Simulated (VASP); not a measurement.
# LaAg (Pm-3m) in VASP: a series of runs

Runs on LaAg. Level: PBEsol. Tasks: single point, relaxation of cell and atoms.

Program: VASP 6.6.1. These are calculated values, not measurements. Logs are shortened: lines on timing, memory, paths and dates and some standing lists are left out, and cuts for length are marked.

## 1. The cell of the first run

The structure is cubic, space group Pm-3m (No. 221). Conventional cell: a = 3.753 Å, b = 3.753 Å, c = 3.753 Å, α = 90.00°, β = 90.00°, γ = 90.00°. La (site symmetry m-3m) has 8 Ag at 3.25 Å and 6 La at 3.75 Å within 4.3 Å. Ag (site symmetry m-3m) has 8 La at 3.25 Å and 6 Ag at 3.75 Å within 4.3 Å.

## 2. Single point, PBEsol

The input, INCAR:

```
SYSTEM = LaAg
  ALGO = Normal
  EDIFF = 1E-6
  ENCUT = 500
  GGA = PS
  GGA_COMPAT = .FALSE.
  ISIF = 2
  ISMEAR = 0
  LASPH = .TRUE.
  LCHARG = .TRUE.
  LELF = .TRUE.
  LMAXMIX = 6
  LREAL = .FALSE.
  LVHAR = .TRUE.
  LWAVE = .FALSE.
  NBANDS = 18
  NELM = 200
  PREC = Accurate
  SIGMA = 0.1
```

The input, KPOINTS:

```
k-points
0
G
  12 12 12
  0 0 0
```

The input, POSCAR:

```
LaAg
1.0
    3.7525264072      0.0000000000      0.0000000000
    0.0000000000      3.7525264072      0.0000000000
    0.0000000000      0.0000000000      3.7525264072
La Ag
1 1
Direct
    0.5000000000      0.5000000000      0.5000000000
    0.0000000000      0.0000000000      0.0000000000
```

Potentials or basis: VASP PAW PBE potentials, release 64 (La, Ag).

Started as:

```
$ cat potpaw_PBE.64/La/POTCAR potpaw_PBE.64/Ag/POTCAR > POTCAR
$ mpirun -np 1 vasp_std > vasp.out
```

OUTCAR:

```text
SYSTEM = LaAg
   EDIFF = 1E-6
   ENCUT = 500
   GGA = PS
   ISIF = 2
   ISMEAR = 0
   LASPH = .TRUE.
   LREAL = .FALSE.
   NELM = 200
   PREC = Accurate

 ion  position               nearest neighbor table
   1  0.500  0.500  0.500-   2 3.25   2 3.25   2 3.25   2 3.25   2 3.25   2 3.25   2 3.25   2 3.25

   2  0.000  0.000  0.000-   1 3.25   1 3.25   1 3.25   1 3.25   1 3.25   1 3.25   1 3.25   1 3.25

  LATTYP: Found a simple cubic cell.
 ALAT       =     3.7525264072

  Lattice vectors:

 A1 = (   3.7525264072,   0.0000000000,   0.0000000000)
 A2 = (   0.0000000000,   3.7525264072,   0.0000000000)
 A3 = (   0.0000000000,   0.0000000000,   3.7525264072)

Analysis of symmetry for initial positions (statically):
=====================================================================
 Subroutine PRICEL returns:
 Original cell was already a primitive cell.

 Routine SETGRP: Setting up the symmetry group for a
 simple cubic supercell.

 Subroutine GETGRP returns: Found 48 space group operations
 (whereof 48 operations were pure point group operations)
 out of a pool of 48 trial point group operations.

The static configuration has the point symmetry O_h .

Analysis of symmetry for dynamics (positions and initial velocities):
=====================================================================
 Subroutine PRICEL returns:
 Original cell was already a primitive cell.

 Routine SETGRP: Setting up the symmetry group for a
 simple cubic supercell.

 Subroutine GETGRP returns: Found 48 space group operations
 (whereof 48 operations were pure point group operations)
 out of a pool of 48 trial point group operations.

The dynamic configuration has the point symmetry O_h .

 Subroutine INISYM returns: Found 48 space group operations
 (whereof 48 operations are pure point group operations),
 and found     1 'primitive' translations

----------------------------------------------------------------------------------------

                                     Primitive cell

  volume of cell :      52.8410

  direct lattice vectors                    reciprocal lattice vectors
     3.752526407  0.000000000  0.000000000     0.266487132  0.000000000  0.000000000
     0.000000000  3.752526407  0.000000000     0.000000000  0.266487132  0.000000000
     0.000000000  0.000000000  3.752526407     0.000000000  0.000000000  0.266487132

  length of vectors
     3.752526407  3.752526407  3.752526407     0.266487132  0.266487132  0.266487132

  position of ions in fractional coordinates (direct lattice)
     0.500000000  0.500000000  0.500000000
     0.000000000  0.000000000  0.000000000

  ion indices of the primitive-cell ions
   primitive index   ion index
                 1           1
                 2           2

----------------------------------------------------------------------------------------

 KPOINTS: k-points

Automatic generation of k-mesh.
 Grid dimensions read from file:
 generate k-points for:   12   12   12

 Generating k-lattice:

  Cartesian coordinates                     Fractional coordinates (reciprocal lattice)
     0.022207261  0.000000000  0.000000000     0.083333333  0.000000000  0.000000000
     0.000000000  0.022207261  0.000000000     0.000000000  0.083333333  0.000000000
     0.000000000  0.000000000  0.022207261     0.000000000  0.000000000  0.083333333

  Length of vectors
     0.022207261  0.022207261  0.022207261

  Shift w.r.t. Gamma in fractional coordinates (k-lattice)
     0.000000000  0.000000000  0.000000000

 Subroutine IBZKPT returns following result:
 ===========================================

 Found     84 irreducible k-points:

 Following reciprocal coordinates:
            Coordinates               Weight
  0.000000  0.000000  0.000000      1.000000
  0.083333  0.000000  0.000000      6.000000
  0.166667  0.000000  0.000000      6.000000
  0.250000  0.000000  0.000000      6.000000
  0.333333  0.000000  0.000000      6.000000
  0.416667  0.000000  0.000000      6.000000
[... 16 lines left out ...]
  0.333333  0.333333  0.000000     12.000000
  0.416667  0.333333  0.000000     24.000000
 [... further k-points ...]
   k-points           NKPTS =     84   k-points in BZ     NKDIM =     84   number of bands    NBANDS=     18
   number of dos      NEDOS =    301   number of ions     NIONS =      2
   total plane-waves  NPLWV =  21952
   dimension x,y,z NGX =    28 NGY =   28 NGZ =   28
   dimension x,y,z NGXF=    56 NGYF=   56 NGZF=   56
   ions per type =               1   1
   NGX,Y,Z   is equivalent  to a cutoff of  12.40, 12.40, 12.40 a.u.
   NGXF,Y,Z  is equivalent  to a cutoff of  24.81, 24.81, 24.81 a.u.
 SYSTEM =  LaAg
   PREC   = accura    normal or accurate (medium, high low for compatibility)
   ISTART =      0    job   : 0-new  1-cont  2-samecut
   ICHARG =      2    charge: 1-file 2-atom 10-const
   ISPIN  =      1    spin polarized calculation?
   LNONCOLLINEAR =      F non collinear calculations
   LSORBIT =      F    spin-orbit coupling
   LASPH  =      T    aspherical Exc in radial PAW
   ENCUT  =  500.0 eV  36.75 Ry    6.06 a.u.   6.84  6.84  6.84*2*pi/ulx,y,z
   NELM   =    200;   NELMIN=  2; NELMDL= -5     # of ELM steps
   EDIFF  = 0.1E-05   stopping-criterion for ELM
   LREAL  =      F    real-space projection
[... 7 lines left out ...]
   TEBEG  =    0.0;   TEEND  =   0.0 temperature during run
   PSTRESS=    0.0 pullay stress
   NELECT =      22.0000    total number of electrons
   NUPDOWN=      -1.0000    fix difference up-down
   EMIN   =  10.00;   EMAX   =-10.00  energy-range for DOS
   EFERMI =   0.00;   METHOD = LEGACY
   ISMEAR =     0;   SIGMA  =   0.10  broadening in eV -4-tet -1-fermi 0-gaus
   EFERMI_NEDOS =   21; number of points for ismear=-14 and -15
   IALGO  =     38    algorithm
   IMIX   =      4    mixing-type and parameters
     AMIX     =   0.40;   BMIX     =  1.00
     AMIX_MAG =   1.60;   BMIX_MAG =  1.00
  volume/ion in A,a.u.               =      26.42       178.29
  Fermi-wavevector in a.u.,A,eV,Ry     =   1.222434  2.310065 20.331785  1.494344
  Thomas-Fermi vector in A             =   2.357581
   LORBIT       =      0    0 simple, 1 ext, 2 COOP (PROOUT), +10 PAW based schemes
   GGA     = PS    functional components
   LHFCALC =     F    Hartree Fock is set to
   AEXX    =    0.0000 exact exchange contribution
   IVDW    =     0    specifies the selected vdW correction
   LEPSILON=     F    determine dielectric tensor
   LRPA    =     F    only Hartree local field effects (RPA)
 non-spin polarized calculation
 Gauss-broadening in eV      SIGMA  =   0.10
  energy-cutoff  :      500.00
  volume of cell :       52.84
 maximum number of plane-waves:      1376
 NGX is ok and might be reduce to    28
   NGX = 13   NGY = 13   NGZ = 13

 number of electron      21.9999985 magnetization

 Free energy of the ion-electron system (eV)
  ---------------------------------------------------
  ext. energy  EPLUGINS =         0.00000000
  ---------------------------------------------------
  free energy    TOTEN  =        -9.10869485 eV

  energy without entropy =       -9.09842569  energy(sigma->0) =       -9.10356027

 E-fermi :   8.3619     XC(G=0): -10.6824

 val. band max:        8.3577632338   @ k =   0.2500   0.0000   0.0000
 cond. band min:       8.3751927853   @ k =   0.3333   0.0833   0.0000
 fundamental gap:      0.0174295515
 Fermi energy:         8.3618760131

 k-point     1 :       0.0000    0.0000    0.0000
  band No.  band energies     occupation
      1     -24.6580      2.00000
      2      -7.9950      2.00000
      3      -7.9950      2.00000
      4      -7.9950      2.00000
      5       2.9683      2.00000
      6       2.9683      2.00000
[... 10 lines left out ...]
     17      10.0860      0.00000
     18      10.0860      0.00000

 k-point     2 :       0.0833    0.0000    0.0000
  band No.  band energies     occupation
      1     -24.6535      2.00000
      2      -8.0564      2.00000
      3      -7.9910      2.00000
      4      -7.9910      2.00000
      5       2.9843      2.00000
      6       3.0162      2.00000
[... 10 lines left out ...]
     17      10.0959      0.00000
     18      10.0959      0.00000

 k-point     3 :       0.1667    0.0000    0.0000
  band No.  band energies     occupation
      1     -24.6410      2.00000
      2      -8.2193      2.00000
      3      -7.9800      2.00000
      4      -7.9800      2.00000
      5       3.0288      2.00000
      6       3.1469      2.00000
[... 10 lines left out ...]
     17      10.1248      0.00000
     18      10.1248      0.00000

 k-point     4 :       0.2500    0.0000    0.0000
  band No.  band energies     occupation
      1     -24.6238      2.00000
      2      -8.4313      2.00000
      3      -7.9649      2.00000
      4      -7.9649      2.00000
      5       3.0914      2.00000
      6       3.3238      2.00000
[... 10 lines left out ...]
     17      10.1642      0.00000
     18      10.1652      0.00000

 k-point     5 :       0.3333    0.0000    0.0000
  band No.  band energies     occupation
      1     -24.6066      2.00000
      2      -8.6328      2.00000
      3      -7.9497      2.00000
      4      -7.9497      2.00000
      5       3.1565      2.00000
      6       3.4968      2.00000
[... 10 lines left out ...]
     17      10.2024      0.00000
     18      10.2026      0.00000

 k-point     6 :       0.4167    0.0000    0.0000
  band No.  band energies     occupation
      1     -24.5938      2.00000
      2      -8.7744      2.00000
      3      -7.9386      2.00000
      4      -7.9386      2.00000
      5       3.2058      2.00000
      6       3.6196      2.00000
[... 307 lines left out ...]
 k-point    21 :       0.4167    0.2500    0.0000
  band No.  band energies     occupation
      1     -24.5622      2.00000
      2      -8.6991      2.00000
      3      -8.3229      2.00000
      4      -7.8940      2.00000
      5       3.2153      2.00000
      6       3.3235      2.00000
[... 10 lines left out ...]
     17      10.3093      0.00000
     18      10.4603      0.00000

 k-point    22 :       0.5000    0.2500    0.0000
  band No.  band energies     occupation
      1     -24.5577      2.00000
      2      -8.7468      2.00000
      3      -8.3154      2.00000
      4      -7.8888      2.00000
      5       3.2188      2.00000
      6       3.3114      2.00000
[... 10 lines left out ...]
     17      10.3185      0.00000
     18      10.5005      0.00000

 k-point    23 :       0.3333    0.3333    0.0000
  band No.  band energies     occupation
      1     -24.5582      2.00000
      2      -8.5486      2.00000
      3      -8.5102      2.00000
      4      -7.8869      2.00000
      5       3.1748      2.00000
      6       3.2774      2.00000
[... 10 lines left out ...]
     17      10.3279      0.00000
     18      10.4337      0.00000

 k-point    24 :       0.4167    0.3333    0.0000
  band No.  band energies     occupation
      1     -24.5463      2.00000
      2      -8.6606      2.00000
      3      -8.5028      2.00000
      4      -7.8713      2.00000
      5       3.1472      2.00000
      6       3.2200      2.00000
[... 10 lines left out ...]
     17      10.3624      0.00000
     18      10.4573      0.00000

 [... further k-points ...]

------------------------ aborting loop because EDIFF is reached ----------------------------------------

  FORCE on cell =-STRESS in cart. coord.  units (eV):
  Direction    XX          YY          ZZ          XY          YZ          ZX
  --------------------------------------------------------------------------------------
  -------------------------------------------------------------------------------------
  Total       -0.0324154     -0.0324154     -0.0324154      0.0000000      0.0000000     -0.0000000
  in kB       -0.9828587     -0.9828587     -0.9828587      0.0000000      0.0000000     -0.0000000
  external PRESSURE =      -0.9828587 kB  Pullay stress =       0.0000000 kB

 VOLUME and BASIS-vectors are now :
 -----------------------------------------------------------------------------
  energy-cutoff  :      500.00
  volume of cell :       52.84
      direct lattice vectors                 reciprocal lattice vectors
     3.752526407  0.000000000  0.000000000     0.266487132  0.000000000  0.000000000
     0.000000000  3.752526407  0.000000000     0.000000000  0.266487132  0.000000000
     0.000000000  0.000000000  3.752526407     0.000000000  0.000000000  0.266487132

 POSITION                                       TOTAL-FORCE (eV/Angst)
 -----------------------------------------------------------------------------------
      1.87626      1.87626      1.87626         0.000000      0.000000      0.000000
      0.00000      0.00000      0.00000         0.000000      0.000000      0.000000
 -----------------------------------------------------------------------------------
    total drift:                               -0.000000      0.000000      0.000000

  FREE ENERGIE OF THE ION-ELECTRON SYSTEM (eV)
  ---------------------------------------------------
  free  energy   TOTEN  =        -9.1086948524 eV

  energy  without entropy=       -9.0984256910  energy(sigma->0) =       -9.10356027
```

It took 1.7 min on 1 thread of AMD EPYC 7R13, shared host; peak memory 0.24 GiB.

What came out:

- Free energy: -9.1087 eV
- Pressure: -0.1 GPa
- Band gap on the k mesh: zero (bands 11 and 12 overlap by 2.65 eV)

Levels at points of the mesh, in eV from the Fermi level:
```tsv
k point	band 7	band 8	band 9	band 10	band 11	band 12	band 13	band 14	band 15	band 16
(0.00, 0.00, 0.00)	-5.33	-4.72	-4.72	-4.72	0.15	0.15	1.70	1.70	1.70	1.72
(0.50, 0.00, 0.00)	-4.73	-4.70	-4.67	-2.30	-1.77	-0.18	1.36	1.36	1.67	1.70
(0.50, 0.50, 0.00)	-5.02	-5.02	-4.33	-2.68	0.87	0.91	0.91	1.68	1.71	1.71
(0.50, 0.50, 0.50)	-4.77	-4.31	-4.31	-1.78	-1.78	-1.78	0.11	1.76	1.76	1.76
```

Caveat: the PAW data sets were made with another functional, which shifts forces and pressure a little; spin-orbit coupling is left out, which moves the levels of the heavy elements.

## 3. Relaxation of cell and atoms, PBEsol

This run uses another cell than the first one, of 28.11 Å³/atom.

The input, INCAR:

```
PREC = Accurate ; ENCUT = 500
EDIFF = 1E-7 ; ISMEAR = 0
SIGMA = 0.1 ; LREAL = F
LASPH = T ; NELM = 200
ALGO = Normal ; ISIF = 3
LWAVE = F ; LCHARG = F
GGA = PS ; IBRION = 2
NSW = 70 ; EDIFFG = -0.005
GGA_COMPAT = F ; NELMIN = 4
LMAXMIX = 6
```

The input, KPOINTS:

```
Automatic mesh
0
Gamma
  12 12 12
```

The input, POSCAR:

```
LaAg
1.0
    3.8306449812      0.0000000000      0.0000000000
    0.0000000000      3.8306449812      0.0000000000
    0.0000000000      0.0000000000      3.8306449812
La Ag
1 1
Direct
    0.5000000000      0.5000000000      0.5000000000
    0.0000000000      0.0000000000      0.0000000000
```

Potentials or basis: VASP PAW PBE potentials, release 64 (La, Ag).

Started as:

```
$ cat potpaw_PBE.64/La/POTCAR potpaw_PBE.64/Ag/POTCAR > POTCAR
$ mpirun -np 1 vasp_std > vasp.out
```

Wall time 4.1 min (1 thread of AMD EPYC 7R13, shared host); peak memory 0.24 GiB.

The run converged. Its results:

```yaml
Free_energy: -9.1094 eV
Relaxed_volume: 26.38 Å³/atom
Relaxed_cell: a = 3.751 Å, b = 3.751 Å, c = 3.751 Å, α = 90.00°, β = 90.00°, γ = 90.00°
Space_group_after_relaxing_to_0.1_Å: Pm-3m (No. 221)
Energy_gained_by_relaxing: 18.4 meV/atom
Ionic_steps: 3
Pressure_after_relaxing: 0.0 GPa
Band_gap_on_the_k_mesh: zero (bands 11 and 12 overlap by 2.66 eV)
```

Step by step:
| step | energy change (eV) | largest force (eV/Å) | pressure (GPa) | volume (Å³) |
| --- | --- | --- | --- | --- |
| 1 | 0.0000 | 0.0000 | -3.24 | 56.21 |
| 2 | -0.0328 | 0.0000 | 1.24 | 51.71 |
| 3 | -0.0368 | 0.0000 | 0.00 | 52.76 |

Final structure:
```
La Ag
1.0
     3.75069    0.00000    0.00000
     0.00000    3.75069    0.00000
     0.00000    0.00000    3.75069
La Ag
1 1
Direct
  0.50000 0.50000 0.50000
  0.00000 0.00000 0.00000
```

Levels at points of the mesh, in eV from the Fermi level:
```
           k point  band 9  band 10  band 11  band 12  band 13  band 14
(0.00, 0.00, 0.00)   -4.73    -4.73     0.15     0.15     1.70     1.70
(0.50, 0.00, 0.00)   -4.67    -2.30    -1.77    -0.18     1.36     1.36
(0.50, 0.50, 0.00)   -4.33    -2.68     0.87     0.91     0.91     1.69
(0.50, 0.50, 0.50)   -4.31    -1.79    -1.79    -1.79     0.11     1.76
```

Caveat: the PAW data sets were made with another functional, which shifts forces and pressure a little; spin-orbit coupling is left out, which moves the levels of the heavy elements.
